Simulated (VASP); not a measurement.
Write the native input for VASP 6.6.1 that does the following.

```
Task                   : single point
Functional             : LDA
Potentials or basis    : VASP PAW LDA potentials, release 64 (Ce, O)
Cutoff                 : 520 eV
k mesh                 : 9 × 9 × 9
Occupations            : fermi-dirac, width 0.05 eV
Spin                   : collinear spin, ferromagnetic start
Starting moments       : [1.0, 0.0, 0.0] μB
Dipole correction      : no
Further INCAR settings : ALGO = Normal; EDIFF = 1e-06; NBANDS = 23
```

The structure of CeO2 lies in POSCAR:

```
CeO2
1.0
    0.0000000000      2.6484579828      2.6484579828
    2.6484579828      0.0000000000      2.6484579828
    2.6484579828      2.6484579828      0.0000000000
Ce O
1 2
Direct
    0.0000000000      0.0000000000      0.0000000000
    0.7500000000      0.7500000000      0.7500000000
    0.2500000000      0.2500000000      0.2500000000
```

This cell differs from its parent crystal: volume scaled by 0.94.

These files were run (other wordings do the same):

INCAR

```
SYSTEM = CeO2
PREC = Accurate ; ENCUT = 520
EDIFF = 1E-6 ; ISMEAR = -1
SIGMA = 0.05 ; LREAL = .False.
LASPH = .True. ; NELM = 150
ALGO = Normal ; ISIF = 2
LWAVE = .False. ; LCHARG = .True.
ISPIN = 2 ; MAGMOM = 1 0 0
LORBIT = 11 ; LMAXMIX = 6
GGA = CA ; LELF = .True.
LVHAR = .True. ; NBANDS = 23
```

KPOINTS

```
regular mesh
0
Gamma
  9 9 9
  0 0 0
```

Potentials or basis: VASP PAW LDA potentials, release 64 (Ce, O).

Launch:

```sh
$ cat potpaw_LDA.64/Ce/POTCAR potpaw_LDA.64/O/POTCAR > POTCAR
$ mpirun -np 1 vasp_std > vasp.out
```

Results of the run:

| Item | Value |
| --- | --- |
| Pressure | 8.2 GPa |
| Band gap on the k mesh | 2.11 eV, indirect (least direct gap 2.18 eV) |
| Net moment | 0.00 μB per cell |
| Valence electrons inside the program's atomic spheres | Ce 9.87; O 5.02 |

Caveat: the magnetic or orbital state may not be the lowest; spin-orbit coupling is left out, which moves the levels of the heavy elements; without U or exact exchange the f levels are misplaced, which can shift volumes.

Wall time 2 min on 1 thread of AMD EPYC 7R13 Processor (Zen 3), on a shared host, peak memory 0.16 GiB.
